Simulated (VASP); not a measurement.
# Li2Mg (P-3m1) in VASP: further runs, part 2 of 2

VASP 6.6.1. Earlier steps stand in the parts before.

### Step 4. Single point, PBEsol

This run uses another cell than the first one, of 20.61 Å³/atom, 1.058 times its volume.

Contents of INCAR:

```
PREC = Accurate ; ENCUT = 520
EDIFF = 1E-6 ; ISMEAR = -1
SIGMA = 0.1 ; LREAL = False
LASPH = True ; NELM = 100
ALGO = Normal ; ISIF = 2
LWAVE = False ; LCHARG = False
GGA = PS ; NBANDS = 17
```

Contents of KPOINTS:

```
Automatic mesh
0
Gamma
  9 9 2
```

Contents of POSCAR:

```
Li2Mg
1.0
    3.0839841243      0.0000000000      0.0000000000
   -1.5419915666      2.6708084737      0.0000000000
    0.0000000000      0.0000000000     15.0146801554
Li Mg
4 2
Direct
    0.3333333333      0.6666666667      0.9162520000
    0.6666666667      0.3333333333      0.7515150000
    0.3333333333      0.6666666667      0.2484850000
    0.6666666667      0.3333333333      0.0837480000
    0.3333333333      0.6666666667      0.5868170000
    0.6666666667      0.3333333333      0.4131830000
```

Potentials or basis: VASP PAW PBE potentials, release 64 (Li_sv, Mg).

The run is started by

```console
$ cat potpaw_PBE.64/Li_sv/POTCAR potpaw_PBE.64/Mg/POTCAR > POTCAR
$ mpirun -np 1 vasp_std > vasp.out
```

OUTCAR:

```text
PREC = Accurate
   ENCUT = 520
   EDIFF = 1E-6
   ISMEAR = -1
   LREAL = False
   LASPH = True
   NELM = 100
   ISIF = 2
   GGA = PS

 ion  position               nearest neighbor table
   1  0.333  0.667  0.916-
   2  0.667  0.333  0.752-   5 3.05   5 3.05   5 3.05
   3  0.333  0.667  0.248-   6 3.05   6 3.05   6 3.05
   4  0.667  0.333  0.084-
   5  0.333  0.667  0.587-   2 3.05   2 3.05   2 3.05   6 3.16   6 3.16   6 3.16
   6  0.667  0.333  0.413-   3 3.05   3 3.05   3 3.05   5 3.16   5 3.16   5 3.16

  LATTYP: Found a hexagonal cell.
[... 683 lines left out ...]
  -------------------------------------------------------------------------------------
  Total        0.2690138      0.2690138      0.4412696      0.0000000      0.0000000      0.0000000
  in kB        3.4850913      3.4850910      5.7166769      0.0000006      0.0000000      0.0000000
  external PRESSURE =       4.2289531 kB  Pullay stress =       0.0000000 kB

 VOLUME and BASIS-vectors are now :
 -----------------------------------------------------------------------------
  energy-cutoff  :      520.00
  volume of cell :      123.67
      direct lattice vectors                 reciprocal lattice vectors
     3.083984124  0.000000000  0.000000000     0.324255884  0.187209171  0.000000000
    -1.541991567  2.670808474  0.000000000     0.000000000  0.374418462  0.000000000
     0.000000000  0.000000000 15.014680155     0.000000000  0.000000000  0.066601485

 POSITION                                       TOTAL-FORCE (eV/Angst)
 -----------------------------------------------------------------------------------
      0.00000      1.78054     13.75723        -0.000000      0.000000     -0.002456
      1.54199      0.89027     11.28376        -0.000000     -0.000000     -0.010217
      0.00000      1.78054      3.73092         0.000000      0.000000      0.010217
      1.54199      0.89027      1.25745         0.000000     -0.000000      0.002456
      0.00000      1.78054      8.81087        -0.000000      0.000000      0.127304
      1.54199      0.89027      6.20381         0.000000     -0.000000     -0.127304
 -----------------------------------------------------------------------------------
    total drift:                                0.000000      0.000000      0.000000

  FREE ENERGIE OF THE ION-ELECTRON SYSTEM (eV)
  ---------------------------------------------------
  free  energy   TOTEN  =       -11.4211901538 eV

  energy  without entropy=      -11.3373466857  energy(sigma->0) =      -11.37926842
```

OSZICAR:

```text
N       E                     dE             d eps       ncg     rms          rms(c)
DAV:   1     0.593452156625E+02    0.59345E+02   -0.65926E+03   816   0.857E+02
DAV:   2     0.248569267409E+01   -0.56860E+02   -0.53769E+02   971   0.208E+02
DAV:   3    -0.114237080784E+02   -0.13909E+02   -0.13740E+02  1581   0.470E+01
DAV:   4    -0.119729602367E+02   -0.54925E+00   -0.54851E+00  1094   0.172E+01
DAV:   5    -0.120161604025E+02   -0.43200E-01   -0.43194E-01  1390   0.285E+00    0.184E+00
DAV:   6    -0.119816874177E+02    0.34473E-01   -0.60854E+00   996   0.525E+00    0.194E+00
DAV:   7    -0.114362774128E+02    0.54541E+00   -0.81066E-01  1154   0.223E+00    0.649E-01
DAV:   8    -0.114240544460E+02    0.12223E-01   -0.35733E-02  1081   0.731E-01    0.247E-01
DAV:   9    -0.114221630838E+02    0.18914E-02   -0.10223E-02  1160   0.410E-01    0.984E-02
DAV:  10    -0.114212069694E+02    0.95611E-03   -0.17507E-03  1093   0.169E-01    0.315E-02
DAV:  11    -0.114211890775E+02    0.17892E-04   -0.15230E-04  1260   0.715E-02    0.425E-03
DAV:  12    -0.114211901617E+02   -0.10842E-05   -0.18001E-05  1116   0.190E-02    0.376E-03
DAV:  13    -0.114211901538E+02    0.78857E-08   -0.45260E-07   797   0.398E-03
   1 F= -.11421190E+02 E0= -.11379268E+02  d E =-.838435E-01
```

It took 38 s on 1 thread of Intel Xeon Platinum 8488C (Sapphire Rapids), shared host; peak memory 0.24 GiB.

Results:

* Free energy: -11.4212 eV
* Largest force: 0.127 eV/Å
* Band gap on the k mesh: none (metal or under the smearing width)

Forces on the atoms (eV/Å):
```
Li   0.000  0.000 -0.002
Li   0.000  0.000 -0.010
Li   0.000  0.000  0.010
Li   0.000  0.000  0.002
Mg   0.000  0.000  0.127
Mg   0.000  0.000 -0.127
```

Caveat: the cutoff is under 1.25 times the usual one of these potentials, so pressure, stress and relaxed cells hold a basis-set (Pulay) error; the PAW data sets were made with another functional, which shifts forces and pressure a little.

### Step 5. Single point, PBEsol

This run uses another cell than the first one, of 21.18 Å³/atom, 1.087 times its volume.

Contents of INCAR:

```
SYSTEM = Li2Mg
ALGO = Normal
EDIFF = 1E-6
ENCUT = 520
GGA = PS
ISIF = 2
ISMEAR = -1
LASPH = .True.
LCHARG = .False.
LREAL = .False.
LWAVE = .False.
NBANDS = 17
NELM = 80
PREC = Accurate
SIGMA = 0.1
```

Contents of KPOINTS:

```
k-points
0
Gamma
  9 9 2
  0 0 0
```

POSCAR, as its differences from that of step 4:

```diff
@@ -2,5 +2,5 @@
 1.0
-    3.0839841243      0.0000000000      0.0000000000
-   -1.5419915666      2.6708084737      0.0000000000
-    0.0000000000      0.0000000000     15.0146801554
+    3.1118950000      0.0000000000      0.0000000000
+   -1.5559470000      2.6949800000      0.0000000000
+    0.0000000000      0.0000000000     15.1505670000
 Li Mg
```

The run is started by

```console
$ cat potpaw_PBE.64/Li_sv/POTCAR potpaw_PBE.64/Mg/POTCAR > POTCAR
$ mpirun -np 1 vasp_std > vasp.out
```

It took 40 s on 1 thread of Intel Xeon Platinum 8488C (Sapphire Rapids), shared host; peak memory 0.25 GiB.

The run converged. Its results:

| Item | Value |
| --- | --- |
| Free energy | -11.4256 eV |
| Largest force | 0.105 eV/Å |
| Band gap on the k mesh | none (metal or under the smearing width) |

Forces in eV/Å, atoms in the order of the input:
```
Li   0.000  0.000 -0.003
Li   0.000  0.000 -0.025
Li   0.000  0.000  0.025
Li   0.000  0.000  0.003
Mg   0.000  0.000  0.105
Mg   0.000  0.000 -0.105
```

Levels at points of the mesh, in eV from the Fermi level:
| k point | band 5 | band 6 | band 7 | band 8 | band 9 | band 10 | band 11 | band 12 |
| --- | --- | --- | --- | --- | --- | --- | --- | --- |
| (0.00, 0.00, 0.00) | -6.43 | -4.62 | -3.34 | -2.29 | -2.24 | -0.43 | 1.32 | 4.73 |
| (0.00, 0.00, 0.50) | -6.43 | -4.62 | -3.18 | -2.88 | -1.37 | -1.08 | 1.89 | 3.40 |

Caveat: the cutoff is under 1.25 times the usual one of these potentials, so pressure, stress and relaxed cells hold a basis-set (Pulay) error; the PAW data sets were made with another functional, which shifts forces and pressure a little.

### Step 6. Single point, PBEsol

This run uses another cell than the first one, of 21.74 Å³/atom, 1.116 times its volume.

Contents of INCAR:

```
SYSTEM = Li2Mg
PREC = Accurate
ENCUT = 520
EDIFF = 1E-7
ISMEAR = -1
SIGMA = 0.1
LREAL = .False.
LASPH = .True.
NELM = 80
ALGO = Normal
ISIF = 2
LWAVE = .False.
LCHARG = .True.
GGA = PS
LELF = .True.
LVHAR = .True.
NBANDS = 17
```

Contents of KPOINTS:

```
Automatic mesh
0
Gamma
  9 9 2
  0 0 0
```

POSCAR, as its differences from that of step 5:

```diff
@@ -2,5 +2,5 @@
 1.0
-    3.1118950000      0.0000000000      0.0000000000
-   -1.5559470000      2.6949800000      0.0000000000
-    0.0000000000      0.0000000000     15.1505670000
+    3.1393139899      0.0000000000      0.0000000000
+   -1.5696564905      2.7187255407      0.0000000000
+    0.0000000000      0.0000000000     15.2840590501
 Li Mg
```

Potentials or basis: VASP PAW PBE potentials, release 64 (Li_sv, Mg).

The run is started by

```console
$ cat potpaw_PBE.64/Li_sv/POTCAR potpaw_PBE.64/Mg/POTCAR > POTCAR
$ mpirun -np 1 vasp_std > vasp.out
```

OUTCAR:

```text
SYSTEM = Li2Mg
   PREC = Accurate
   ENCUT = 520
   EDIFF = 1E-7
   ISMEAR = -1
   LREAL = .False.
   LASPH = .True.
   NELM = 80
   ISIF = 2
   GGA = PS

 ion  position               nearest neighbor table
   1  0.333  0.667  0.916-
   2  0.667  0.333  0.752-   5 3.10   5 3.10   5 3.10
   3  0.333  0.667  0.248-   6 3.10   6 3.10   6 3.10
   4  0.667  0.333  0.084-
   5  0.333  0.667  0.587-   2 3.10   2 3.10   2 3.10   6 3.21   6 3.21   6 3.21
   6  0.667  0.333  0.413-   3 3.10   3 3.10   3 3.10   5 3.21   5 3.21   5 3.21

  LATTYP: Found a hexagonal cell.
 ALAT       =     3.1393139899
 C/A-ratio  =     4.8685983942

  Lattice vectors:

 A1 = (   3.1393139899,   0.0000000000,   0.0000000000)
 A2 = (  -1.5696564905,   2.7187255407,   0.0000000000)
 A3 = (   0.0000000000,   0.0000000000,  15.2840590501)

Analysis of symmetry for initial positions (statically):
=====================================================================
 Subroutine PRICEL returns:
 Original cell was already a primitive cell.

 Routine SETGRP: Setting up the symmetry group for a
 hexagonal supercell.

 Subroutine GETGRP returns: Found 12 space group operations
 (whereof 12 operations were pure point group operations)
 out of a pool of 24 trial point group operations.

The static configuration has the point symmetry D_3d.

Analysis of symmetry for dynamics (positions and initial velocities):
=====================================================================
 Subroutine PRICEL returns:
 Original cell was already a primitive cell.

 Routine SETGRP: Setting up the symmetry group for a
 hexagonal supercell.

[... 127 lines left out ...]
   EFERMI_NEDOS =   21; number of points for ismear=-14 and -15
   IALGO  =     38    algorithm
   IMIX   =      4    mixing-type and parameters
     AMIX     =   0.40;   BMIX     =  1.00
     AMIX_MAG =   1.60;   BMIX_MAG =  1.00
  volume/ion in A,a.u.               =      21.74       146.72
  Fermi-wavevector in a.u.,A,eV,Ry     =   0.813396  1.537095  9.001786  0.661613
  Thomas-Fermi vector in A             =   1.923113
   LORBIT       =      0    0 simple, 1 ext, 2 COOP (PROOUT), +10 PAW based schemes
   GGA     = PS    functional components
   LHFCALC =     F    Hartree Fock is set to
   AEXX    =    0.0000 exact exchange contribution
   IVDW    =     0    specifies the selected vdW correction
   LEPSILON=     F    determine dielectric tensor
   LRPA    =     F    only Hartree local field effects (RPA)
 non-spin polarized calculation
  energy-cutoff  :      520.00
  volume of cell :      130.45
 maximum number of plane-waves:      3542
 NGX is ok and might be reduce to    24
   NGX = 11   NGY = 11   NGZ = 57

 number of electron      15.9999999 magnetization

 Free energy of the ion-electron system (eV)
  ---------------------------------------------------
  ext. energy  EPLUGINS =         0.00000000
  ---------------------------------------------------
  free energy    TOTEN  =       -11.41786781 eV

  energy without entropy =      -11.33045152  energy(sigma->0) =      -11.37415967

 E-fermi :   1.2320     XC(G=0):  -7.4877

 val. band max:        1.2213333297   @ k =   0.3333   0.3333   0.5000
 cond. band min:       1.3117746737   @ k =   0.4444  -0.0000   0.5000
 fundamental gap:      0.0904413440
 Fermi energy:         1.2320460413

 k-point     1 :       0.0000    0.0000    0.0000
  band No.  band energies     occupation
      1     -44.8286      2.00000
      2     -44.8216      2.00000
      3     -44.6551      2.00000
      4     -44.6551      2.00000
      5      -5.1071      2.00000
      6      -3.3285      2.00000
[... 457 lines left out ...]
      4     -44.6447      2.00000
      5       1.2213      1.05351
      6       1.3653      0.41732
[... 9 lines left out ...]
     16       4.7185      0.00000
     17       5.6501      0.00000

------------------------ aborting loop because EDIFF is reached ----------------------------------------

  FORCE on cell =-STRESS in cart. coord.  units (eV):
  Direction    XX          YY          ZZ          XY          YZ          ZX
  --------------------------------------------------------------------------------------
  -------------------------------------------------------------------------------------
  Total       -0.6623830     -0.6623829     -0.4203038     -0.0000001      0.0000000     -0.0000000
  in kB       -8.1354374     -8.1354366     -5.1622033     -0.0000015      0.0000000     -0.0000000
  external PRESSURE =      -7.1443591 kB  Pullay stress =       0.0000000 kB

 VOLUME and BASIS-vectors are now :
 -----------------------------------------------------------------------------
  energy-cutoff  :      520.00
  volume of cell :      130.45
      direct lattice vectors                 reciprocal lattice vectors
     3.139313990  0.000000000  0.000000000     0.318540931  0.183909641  0.000000000
    -1.569656490  2.718725541  0.000000000     0.000000000  0.367819401  0.000000000
     0.000000000  0.000000000 15.284059050     0.000000000  0.000000000  0.065427646

 POSITION                                       TOTAL-FORCE (eV/Angst)
 -----------------------------------------------------------------------------------
      0.00000      1.81248     14.00405        -0.000000      0.000000     -0.002981
      1.56966      0.90624     11.48620         0.000000      0.000000     -0.037552
      0.00000      1.81248      3.79786        -0.000000      0.000000      0.037552
      1.56966      0.90624      1.28001         0.000000     -0.000000      0.002981
      0.00000      1.81248      8.96895         0.000000      0.000000      0.084677
      1.56966      0.90624      6.31511         0.000000     -0.000000     -0.084677
 -----------------------------------------------------------------------------------
    total drift:                                0.000000      0.000000      0.000000

  FREE ENERGIE OF THE ION-ELECTRON SYSTEM (eV)
  ---------------------------------------------------
  free  energy   TOTEN  =       -11.4178678096 eV

  energy  without entropy=      -11.3304515204  energy(sigma->0) =      -11.37415967
```

OSZICAR:

```text
N       E                     dE             d eps       ncg     rms          rms(c)
DAV:   1     0.559284758814E+02    0.55928E+02   -0.66364E+03   816   0.856E+02
DAV:   2     0.259306298344E+01   -0.53335E+02   -0.50263E+02   925   0.202E+02
DAV:   3    -0.113784887358E+02   -0.13972E+02   -0.13807E+02  1536   0.458E+01
DAV:   4    -0.119353274866E+02   -0.55684E+00   -0.55596E+00  1181   0.169E+01
DAV:   5    -0.119776230288E+02   -0.42296E-01   -0.42288E-01  1324   0.289E+00    0.183E+00
DAV:   6    -0.119674083776E+02    0.10215E-01   -0.58667E+00   996   0.503E+00    0.193E+00
DAV:   7    -0.114328974368E+02    0.53451E+00   -0.75099E-01  1161   0.217E+00    0.673E-01
DAV:   8    -0.114208068938E+02    0.12091E-01   -0.37125E-02  1114   0.736E-01    0.242E-01
DAV:   9    -0.114188228705E+02    0.19840E-02   -0.11234E-02  1081   0.419E-01    0.986E-02
DAV:  10    -0.114178902053E+02    0.93267E-03   -0.16909E-03  1077   0.168E-01    0.315E-02
DAV:  11    -0.114178655990E+02    0.24606E-04   -0.16552E-04  1182   0.720E-02    0.400E-03
DAV:  12    -0.114178677568E+02   -0.21578E-05   -0.23579E-05  1102   0.202E-02    0.385E-03
DAV:  13    -0.114178678096E+02   -0.52829E-07   -0.94880E-07  1263   0.459E-03
   1 F= -.11417868E+02 E0= -.11374160E+02  d E =-.874163E-01
```

Wall time 35 s (1 thread of Intel Xeon Platinum 8488C (Sapphire Rapids), shared host); peak memory 0.25 GiB.

Results:

| Item | Value |
| --- | --- |
| Free energy | -11.4179 eV |
| Largest force | 0.085 eV/Å |
| Band gap on the k mesh | none (metal or under the smearing width) |

Forces in eV/Å, atoms in the order of the input:
```
Li   0.000  0.000 -0.003
Li   0.000  0.000 -0.038
Li   0.000  0.000  0.038
Li   0.000  0.000  0.003
Mg   0.000  0.000  0.085
Mg   0.000  0.000 -0.085
```

Caveat: the cutoff is under 1.25 times the usual one of these potentials, so pressure, stress and relaxed cells hold a basis-set (Pulay) error; the PAW data sets were made with another functional, which shifts forces and pressure a little.

### Step 7. The runs side by side

```tsv
cell	gap on the mesh (eV)	largest force (eV/Å)
P-3m1, 19.48 Å³/atom	none	0.18
P-3m1, 20.05 Å³/atom	none	0.15
P-3m1, 20.61 Å³/atom	none	0.13
P-3m1, 21.18 Å³/atom	none	0.10
P-3m1, 21.74 Å³/atom	none	0.08
```

Alike in all rows: task single point; level PBEsol; potentials or basis VASP PAW PBE potentials, release 64 (Li_sv, Mg); no spin polarisation; k mesh 9 × 9 × 2; cutoff (eV) 520; smearing fermi-dirac 0.1 eV.

Every run on the cell as given and a fine mesh finds a metal.

Caveats: the cutoff is under 1.25 times the usual one of these potentials, so pressure, stress and relaxed cells hold a basis-set (Pulay) error; the PAW data sets were made with another functional, which shifts forces and pressure a little.

Absolute energies hang on the potentials; compare differences alone.
